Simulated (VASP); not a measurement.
# FeS2 (Marcasite): what moves the LDA gap besides the functional

Aim: test what besides the functional moves the gap of FeS2 (Marcasite). The starting structure is a measured crystal structure from the Crystallography Open Database. Cell and atoms stay as given unless a step says otherwise.

Calculated with VASP 6.6.1; Kohn-Sham DFT with plane waves and PAW; LDA.

### Step 1. Set-up

Symmetry: Pnnm, No. 58, orthorhombic system. Conventional cell: a = 4.445 Å, b = 5.425 Å, c = 3.386 Å, α = 90.00°, β = 90.00°, γ = 90.00°. Fe has 6 S at 2.24 to 2.25 Å nearest. Nearest to S lie 1 S at 2.21 Å and 3 Fe at 2.24 to 2.25 Å. Farther neighbours and most contacts between anions are not listed.

Structure file:

```
Fe S
1.0
     4.44460    0.00000    0.00000
     0.00000    5.42460    0.00000
     0.00000    0.00000    3.38640
Fe S
2 4
Direct
  0.50000 0.50000 0.50000
  0.00000 0.00000 0.00000
  0.29960 0.87870 0.50000
  0.70040 0.12130 0.50000
  0.79960 0.62130 0.00000
  0.20040 0.37870 0.00000
```

### Step 2. Reference bands

File INCAR:

```
SYSTEM = FeS2
PREC = Accurate
ENCUT = 350
EDIFF = 1E-06
NELM = 100
ISMEAR = 0
SIGMA = 0.03
LREAL = .FALSE.
ALGO = Normal
GGA = CA
NBANDS = 39
ISPIN = 2
MAGMOM = 3 -3 0 0 0 0
LMAXMIX = 4
LORBIT = 11
LWAVE = .FALSE.
LCHARG = .FALSE.
KPAR = 4
```

File POSCAR:

```
FeS2
1.0
    4.4446000000      0.0000000000      0.0000000000
    0.0000000000      5.4246000000      0.0000000000
    0.0000000000      0.0000000000      3.3864000000
Fe S
2 4
Direct
    0.5000000000      0.5000000000      0.5000000000
    0.0000000000      0.0000000000      0.0000000000
    0.2996000000      0.8787000000      0.5000000000
    0.7004000000      0.1213000000      0.5000000000
    0.7996000000      0.6213000000      0.0000000000
    0.2004000000      0.3787000000      0.0000000000
```

File KPOINTS:

```
Automatic mesh
0
Gamma
6 4 6
0 0 0
```

File KPOINTS_OPT:

```
Line mode
8
Line-mode
Reciprocal
  0.00000000   0.00000000   0.00000000 GAMMA
  0.00000000   0.00000000   0.50000000 X

  0.00000000   0.00000000   0.50000000 X
  0.50000000   0.00000000   0.50000000 S

  0.50000000   0.00000000   0.50000000 S
  0.50000000   0.00000000   0.00000000 Y

  0.50000000   0.00000000   0.00000000 Y
  0.00000000   0.00000000   0.00000000 GAMMA

  0.00000000   0.00000000   0.00000000 GAMMA
  0.00000000   0.50000000   0.00000000 Z

  0.00000000   0.50000000   0.00000000 Z
  0.00000000   0.50000000   0.50000000 U

  0.00000000   0.50000000   0.50000000 U
  0.50000000   0.50000000   0.50000000 R

  0.50000000   0.50000000   0.50000000 R
  0.50000000   0.50000000   0.00000000 T

  0.50000000   0.50000000   0.00000000 T
  0.00000000   0.50000000   0.00000000 Z

  0.50000000   0.00000000   0.00000000 Y
  0.50000000   0.50000000   0.00000000 T

  0.00000000   0.50000000   0.50000000 U
  0.00000000   0.00000000   0.50000000 X

  0.50000000   0.00000000   0.50000000 S
  0.50000000   0.50000000   0.50000000 R
```

The projector-augmented-wave data sets are Fe and S (LDA family, release 64).

The run is started by

```console
mpirun -np 4 vasp_std
```

The program printed:

```text
[banner, memory and clock lines left out]
running    4 mpi-ranks, on    1 nodes
 distrk:  each k-point on    1 cores,    4 groups
 distr:  one band on    1 cores,    1 groups

 POSCAR found type information on POSCAR FeS
 POSCAR found :  2 types and       6 ions
 LDA part: xc-table for (Slater(with rela. corr.)+CA(PZ))
 , standard interpolation
 POSCAR, INCAR and KPOINTS ok, starting setup
 FFT: planning ... GRIDC
 FFT: planning ... GRID_SOFT
 FFT: planning ... GRID
 WAVECAR not read
 entering main loop
       N       E                     dE             d eps       ncg     rms          rms(c)
DAV:   1     0.261601326992E+03    0.26160E+03   -0.12837E+04  7608   0.789E+02
DAV:   2    -0.167789916305E+02   -0.27838E+03   -0.25483E+03  8013   0.229E+02
DAV:   3    -0.429156396479E+02   -0.26137E+02   -0.25004E+02  9145   0.796E+01
DAV:   4    -0.438622630561E+02   -0.94662E+00   -0.93961E+00  9438   0.163E+01
DAV:   5    -0.439005032464E+02   -0.38240E-01   -0.38223E-01 10088   0.319E+00    0.304E+01
DAV:   6    -0.554977924826E+02   -0.11597E+02   -0.59139E+01  9308   0.937E+01    0.386E+01
DAV:   7    -0.416947165018E+02    0.13803E+02   -0.28218E+01  9395   0.980E+01    0.930E+00
DAV:   8    -0.419315208010E+02   -0.23680E+00   -0.31929E+00 11208   0.897E+00    0.466E+00
DAV:   9    -0.418148493438E+02    0.11667E+00   -0.23818E-01 10374   0.617E+00    0.191E+00
DAV:  10    -0.418153332591E+02   -0.48392E-03   -0.30400E-02 10921   0.108E+00    0.895E-01
DAV:  11    -0.418138195814E+02    0.15137E-02   -0.53997E-03 11862   0.638E-01    0.365E-01
DAV:  12    -0.418137190817E+02    0.10050E-03   -0.74228E-04 10722   0.204E-01    0.183E-01
DAV:  13    -0.418137183671E+02    0.71464E-06   -0.98039E-05 11716   0.761E-02    0.941E-02
DAV:  14    -0.418137100775E+02    0.82896E-05   -0.21816E-05 11858   0.458E-02    0.306E-02
DAV:  15    -0.418137100870E+02   -0.94888E-08   -0.30603E-06  7784   0.111E-02
   1 F= -.41813710E+02 E0= -.41813710E+02  d E =-.244723E-21  mag=    -0.0000
 Start KPOINTS_OPT (optional k-point list driver)
k-point batch [1-48\96]
       N       E                     dE             ncg
DAV:   1     0.188039726158E+05   -0.12137E+05     7584
DAV:   2     0.564596285739E+04   -0.13158E+05     8020
DAV:   3     0.444277133429E+04   -0.12032E+04     9025
DAV:   4     0.440297947060E+04   -0.39792E+02     9314
DAV:   5     0.440161110075E+04   -0.13684E+01     9843
DAV:   6     0.440155873642E+04   -0.52364E-01     9731
DAV:   7     0.440155594374E+04   -0.27927E-02    10193
DAV:   8     0.440155580393E+04   -0.13981E-03     8764
DAV:   9     0.440155579583E+04   -0.80972E-05     6746
DAV:  10     0.440155579522E+04   -0.60833E-06     5752
k-point batch [49-96\96]
       N       E                     dE             ncg
DAV:   1     0.187098055583E+05   -0.28480E+05     7624
DAV:   2     0.566850728928E+04   -0.13041E+05     8013
DAV:   3     0.446662446471E+04   -0.12019E+04     8979
DAV:   4     0.442721584028E+04   -0.39409E+02     9202
DAV:   5     0.442585737570E+04   -0.13585E+01     9839
DAV:   6     0.442580526231E+04   -0.52113E-01     9543
DAV:   7     0.442580233636E+04   -0.29259E-02    10133
DAV:   8     0.442580218298E+04   -0.15338E-03     8576
DAV:   9     0.442580217355E+04   -0.94339E-05     6757
DAV:  10     0.442580217283E+04   -0.71677E-06     5731
```

Elapsed: 3.1 min, on 4 MPI ranks of AMD EPYC 7R43, shared host; peak memory 1.2 GiB; 12 min of CPU time.

The logs omit lines about the potential files and the build; timing stands in the text.

Parts of OUTCAR (step 2):

```text
ion  position               nearest neighbor table
   1  0.500  0.500  0.500-   3 2.24   4 2.24   5 2.25   6 2.25   5 2.25   6 2.25
   2  0.000  0.000  0.000-   5 2.24   6 2.24   3 2.25   4 2.25   3 2.25   4 2.25
   3  0.300  0.879  0.500-   4 2.21   1 2.24   2 2.25   2 2.25
   4  0.700  0.121  0.500-   3 2.21   1 2.24   2 2.25   2 2.25
   5  0.800  0.621  0.000-   6 2.21   2 2.24   1 2.25   1 2.25
   6  0.200  0.379  0.000-   5 2.21   2 2.24   1 2.25   1 2.25

  LATTYP: Found a simple orthorhombic cell.
 ALAT       =     3.3864000000
 B/A-ratio  =     1.3124852351
 C/A-ratio  =     1.6018781006

 Subroutine GETGRP returns: Found  8 space group operations
 (whereof  4 operations were pure point group operations)

The static configuration has the point symmetry C_2h.
 The point group associated with its full space group is D_2h.

 Found     48 irreducible k-points:

   k-points           NKPTS =     48   k-points in BZ     NKDIM =     48   number of bands    NBANDS=     39

   dimension x,y,z NGX =    28 NGY =   36 NGZ =   24
   dimension x,y,z NGXF=    56 NGYF=   72 NGZF=   48

   ENCUT  =  350.0 eV  25.72 Ry    5.07 a.u.   6.78  8.27  5.17*2*pi/ulx,y,z

   NELECT =      40.0000    total number of electrons

 k-points in reciprocal lattice and weights: Automatic mesh
   0.00000000  0.00000000  0.00000000       0.007
   0.16666667  0.00000000  0.00000000       0.014
   0.33333333  0.00000000  0.00000000       0.014
   0.50000000  0.00000000  0.00000000       0.007
   0.00000000  0.25000000  0.00000000       0.014
   0.16666667  0.25000000  0.00000000       0.028
   0.33333333  0.25000000  0.00000000       0.028
   0.50000000  0.25000000  0.00000000       0.014
   0.00000000  0.50000000  0.00000000       0.007
[...]
0.33333333  0.50000000  0.50000000       0.014
   0.50000000  0.50000000  0.50000000       0.007

 average (electrostatic) potential at core
       1 -41.8100       2 -41.8100       3 -85.3877       4 -85.3877       5 -85.3877
       6 -85.3877

 E-fermi :   7.8001

 spin component 1
 k-point     1 :       0.0000    0.0000    0.0000
  band No.  band energies     occupation
    ...
     16       6.4886      1.00000
     17       6.6428      1.00000
     18       6.8690      1.00000
     19       6.9002      1.00000
     20       7.0522      1.00000
     21       8.8448      0.00000
     22       8.9646      0.00000
     23      10.4085      0.00000
     24      10.6270      0.00000
     25      10.8922      0.00000
    ...

 k-point     2 :       0.1667    0.0000    0.0000
  band No.  band energies     occupation
    ...
     16       6.5739      1.00000
     17       6.6148      1.00000
     18       6.8808      1.00000
     19       6.9448      1.00000
     20       7.0115      1.00000
     21       8.9367      0.00000
     22       9.2052      0.00000
     23      10.0080      0.00000
     24      10.2758      0.00000
     25      10.4533      0.00000
    ...

 k-point     3 :       0.3333    0.0000    0.0000
  band No.  band energies     occupation
    ...
     16       6.6520      1.00000
     17       6.8832      1.00000
     18       6.9350      1.00000
     19       6.9895      1.00000
     20       7.5278      1.00000
     21       9.3043      0.00000
     22       9.3414      0.00000
     23       9.5355      0.00000
     24       9.5687      0.00000
     25       9.9380      0.00000
    ...

 k-point     4 :       0.5000    0.0000    0.0000
  band No.  band energies     occupation
    ...
     16       6.4290      1.00000
     17       6.9649      1.00000
     18       6.9649      1.00000
     19       7.5291      1.00000
     20       7.5292      1.00000
     21       9.2515      0.00000
     22       9.2515      0.00000
     23       9.5709      0.00000
     24       9.5709      0.00000
     25      10.1900      0.00000
    ...

 k-point     5 :       0.0000    0.2500    0.0000
  band No.  band energies     occupation
    ...
     16       6.5791      1.00000
     17       6.6527      1.00000
     18       6.8520      1.00000
     19       7.0474      1.00000
     20       7.0823      1.00000
     21       8.7679      0.00000
     22       8.8020      0.00000
     23      10.2808      0.00000
     24      10.2981      0.00000
     25      10.4372      0.00000
    ...

 k-point     6 :       0.1667    0.2500    0.0000
  band No.  band energies     occupation
    ...
     16       6.6295      1.00000
     17       6.7558      1.00000
     18       6.7960      1.00000
     19       6.8640      1.00000
     20       7.2940      1.00000
     21       8.7194      0.00000
     22       9.2285      0.00000
     23      10.0801      0.00000
     24      10.1848      0.00000
     25      10.3043      0.00000
    ...

  Total       -5.4257944     -5.9445224     -5.8131214      0.0000000      0.0000000      0.0000000
  in kB     -106.4719619   -116.6511142   -114.0725933      0.0000000      0.0000000      0.0000000
  external PRESSURE =    -112.3985565 kB  Pullay stress =       0.0000000 kB

  energy-cutoff  :      350.00
  volume of cell :       81.65
      direct lattice vectors                 reciprocal lattice vectors
     4.444600000  0.000000000  0.000000000     0.224992125  0.000000000  0.000000000
     0.000000000  5.424600000  0.000000000     0.000000000  0.184345390  0.000000000
     0.000000000  0.000000000  3.386400000     0.000000000  0.000000000  0.295298842

 POSITION                                       TOTAL-FORCE (eV/Angst)
 -----------------------------------------------------------------------------------
      2.22230      2.71230      1.69320         0.000000      0.000000      0.000000
      0.00000      0.00000      0.00000         0.000000      0.000000      0.000000
      1.33160      4.76660      1.69320        -0.463202     -0.272883      0.000000
      3.11300      0.65800      1.69320         0.463202      0.272883      0.000000
      3.55390      3.37030      0.00000        -0.463202      0.272883      0.000000
      0.89070      2.05430      0.00000         0.463202     -0.272883      0.000000
 -----------------------------------------------------------------------------------
    total drift:                                0.000000      0.000000      0.000000

  FREE ENERGIE OF THE ION-ELECTRON SYSTEM (eV)
  ---------------------------------------------------
  free  energy   TOTEN  =       -41.8137100870 eV

  energy  without entropy=      -41.8137100870  energy(sigma->0) =      -41.81371009

 total charge
# of ion       s       p       d       tot
------------------------------------------
    1        0.436   0.642   6.522   7.600
    2        0.436   0.642   6.522   7.600
    3        1.344   2.282   0.000   3.626
    4        1.344   2.282   0.000   3.626
    5        1.344   2.282   0.000   3.626
    6        1.344   2.282   0.000   3.626
--------------------------------------------------
tot          6.248  10.411  13.044  29.702

 magnetization (x)
# of ion       s       p       d       tot
------------------------------------------
    1       -0.000  -0.000  -0.000  -0.000
    2        0.000   0.000   0.000   0.000
    3       -0.000  -0.000   0.000  -0.000
    4       -0.000  -0.000   0.000  -0.000
    5        0.000   0.000   0.000   0.000
    6        0.000   0.000   0.000   0.000
--------------------------------------------------
tot          0.000   0.000   0.000   0.000

[... 2 further parts left out ...]
```

The moments of the start collapse, so the state is non-magnetic; other starts or orders were not tried. At this level the cell is under a tension of 11.2 GPa, so at these settings it is away from equilibrium.

The reference gap is 0.676 eV.

### Step 3. Bands with cell and atoms relaxed by LDA

Against step 2 the input has another starting structure. The cell comes from a relaxation at this level, not shown (76.30 Å³).

INCAR is that of step 2.

File POSCAR:

```
FeS2
1.0
    4.3358206089      0.0000000000      0.0000000000
    0.0000000000      5.2981036520      0.0000000000
    0.0000000000      0.0000000000      3.3215233425
Fe S
2 4
Direct
    0.5000000000      0.5000000000      0.5000000000
    0.0000000000      0.0000000000      0.0000000000
    0.2930511305      0.8743915642      0.5000000000
    0.7069488695      0.1256084358      0.5000000000
    0.7930511305      0.6256084358      0.0000000000
    0.2069488695      0.3743915642      0.0000000000
```

KPOINTS is that of step 2.

KPOINTS_OPT is that of step 2.

The run is started by

```console
mpirun -np 4 vasp_std
```

The program printed:

```text
[... set-up lines as in an earlier step ...]
 entering main loop
       N       E                     dE             d eps       ncg     rms          rms(c)
DAV:   1     0.264591923649E+03    0.26459E+03   -0.12830E+04  7664   0.797E+02
DAV:   2    -0.166856908280E+02   -0.28128E+03   -0.25704E+03  8048   0.234E+02
DAV:   3    -0.429335615243E+02   -0.26248E+02   -0.25150E+02  9037   0.804E+01
DAV:   4    -0.438516812072E+02   -0.91812E+00   -0.91170E+00  9498   0.162E+01
[...]
DAV:  13    -0.420505413959E+02    0.29532E-04   -0.88902E-05 11504   0.633E-02    0.772E-02
DAV:  14    -0.420505380966E+02    0.32992E-05   -0.12173E-05 10498   0.450E-02    0.230E-02
DAV:  15    -0.420505379702E+02    0.12639E-06   -0.19924E-06  6659   0.846E-03
   1 F= -.42050538E+02 E0= -.42050538E+02  d E =-.377513E-22  mag=     0.0000
 Start KPOINTS_OPT (optional k-point list driver)
k-point batch [1-48\96]
       N       E                     dE             ncg
DAV:   1     0.202496444420E+05   -0.11742E+05     7640
DAV:   2     0.696940794502E+04   -0.13280E+05     7999
DAV:   3     0.575293919033E+04   -0.12165E+04     8987
DAV:   4     0.571364810250E+04   -0.39291E+02     9447
[...]
DAV:   8     0.571229962194E+04   -0.13455E-03     8966
DAV:   9     0.571229961383E+04   -0.81110E-05     6852
DAV:  10     0.571229961317E+04   -0.66284E-06     5797
k-point batch [49-96\96]
       N       E                     dE             ncg
DAV:   1     0.201083349956E+05   -0.28443E+05     7688
DAV:   2     0.696972139468E+04   -0.13139E+05     8049
DAV:   3     0.576685066117E+04   -0.12029E+04     8977
DAV:   4     0.572780754352E+04   -0.39043E+02     9290
[...]
DAV:   8     0.572646896909E+04   -0.15655E-03     8729
DAV:   9     0.572646896020E+04   -0.88943E-05     6722
DAV:  10     0.572646895946E+04   -0.73346E-06     5774
```

Run time: 3.1 min. Hardware: 4 MPI ranks; peak memory 1.1 GiB; 12 min of CPU time.

Parts of OUTCAR (step 3):

```text
  Total       -0.0453879     -0.0626484     -0.0713527     -0.0000000      0.0000000      0.0000000
  in kB       -0.9530637     -1.3155025     -1.4982761     -0.0000000      0.0000000      0.0000000
  external PRESSURE =      -1.2556141 kB  Pullay stress =       0.0000000 kB

 POSITION                                       TOTAL-FORCE (eV/Angst)
 -----------------------------------------------------------------------------------
      2.16791      2.64905      1.66076         0.000000      0.000000      0.000000
      0.00000      0.00000      0.00000         0.000000      0.000000      0.000000
      1.27062      4.63262      1.66076        -0.006091     -0.003972      0.000000
      3.06520      0.66549      1.66076         0.006091      0.003972      0.000000
      3.43853      3.31454      0.00000        -0.006091      0.003972      0.000000
      0.89729      1.98357      0.00000         0.006091     -0.003972      0.000000
 -----------------------------------------------------------------------------------
    total drift:                                0.000000      0.000000      0.000000

  FREE ENERGIE OF THE ION-ELECTRON SYSTEM (eV)
  ---------------------------------------------------
  free  energy   TOTEN  =       -42.0505379702 eV

  energy  without entropy=      -42.0505379702  energy(sigma->0) =      -42.05053797

 magnetization (x)
# of ion       s       p       d       tot
------------------------------------------
    1        0.000   0.000  -0.000  -0.000
    2       -0.000  -0.000   0.000   0.000
    3       -0.000  -0.000   0.000  -0.000
    4       -0.000  -0.000   0.000  -0.000
    5        0.000   0.000   0.000   0.000
    6        0.000   0.000   0.000   0.000
--------------------------------------------------
tot          0.000   0.000   0.000   0.000

[... 1 part as in an earlier step ...]

[... 2 further parts left out ...]
[key lines of the parts left out:]
E-fermi :   8.6645
```

With cell and atoms relaxed by LDA the gap is 0.888 eV, +0.212 eV from the reference.

(Continued in part 2 of 2.)

[Lines on the potential files, build, host, timing and source positions are cut from VASP's logs without a mark.]

[Logs are printed without paths, hosts, clocks, repeated set-up lines and the standing remarks that a program may print on its own settings, such as how far it seeks lower states.]

[Hosts, paths, dates, database ids (printed as entryN), source tags and the programs' standing remarks are cut or masked in the printed files.]
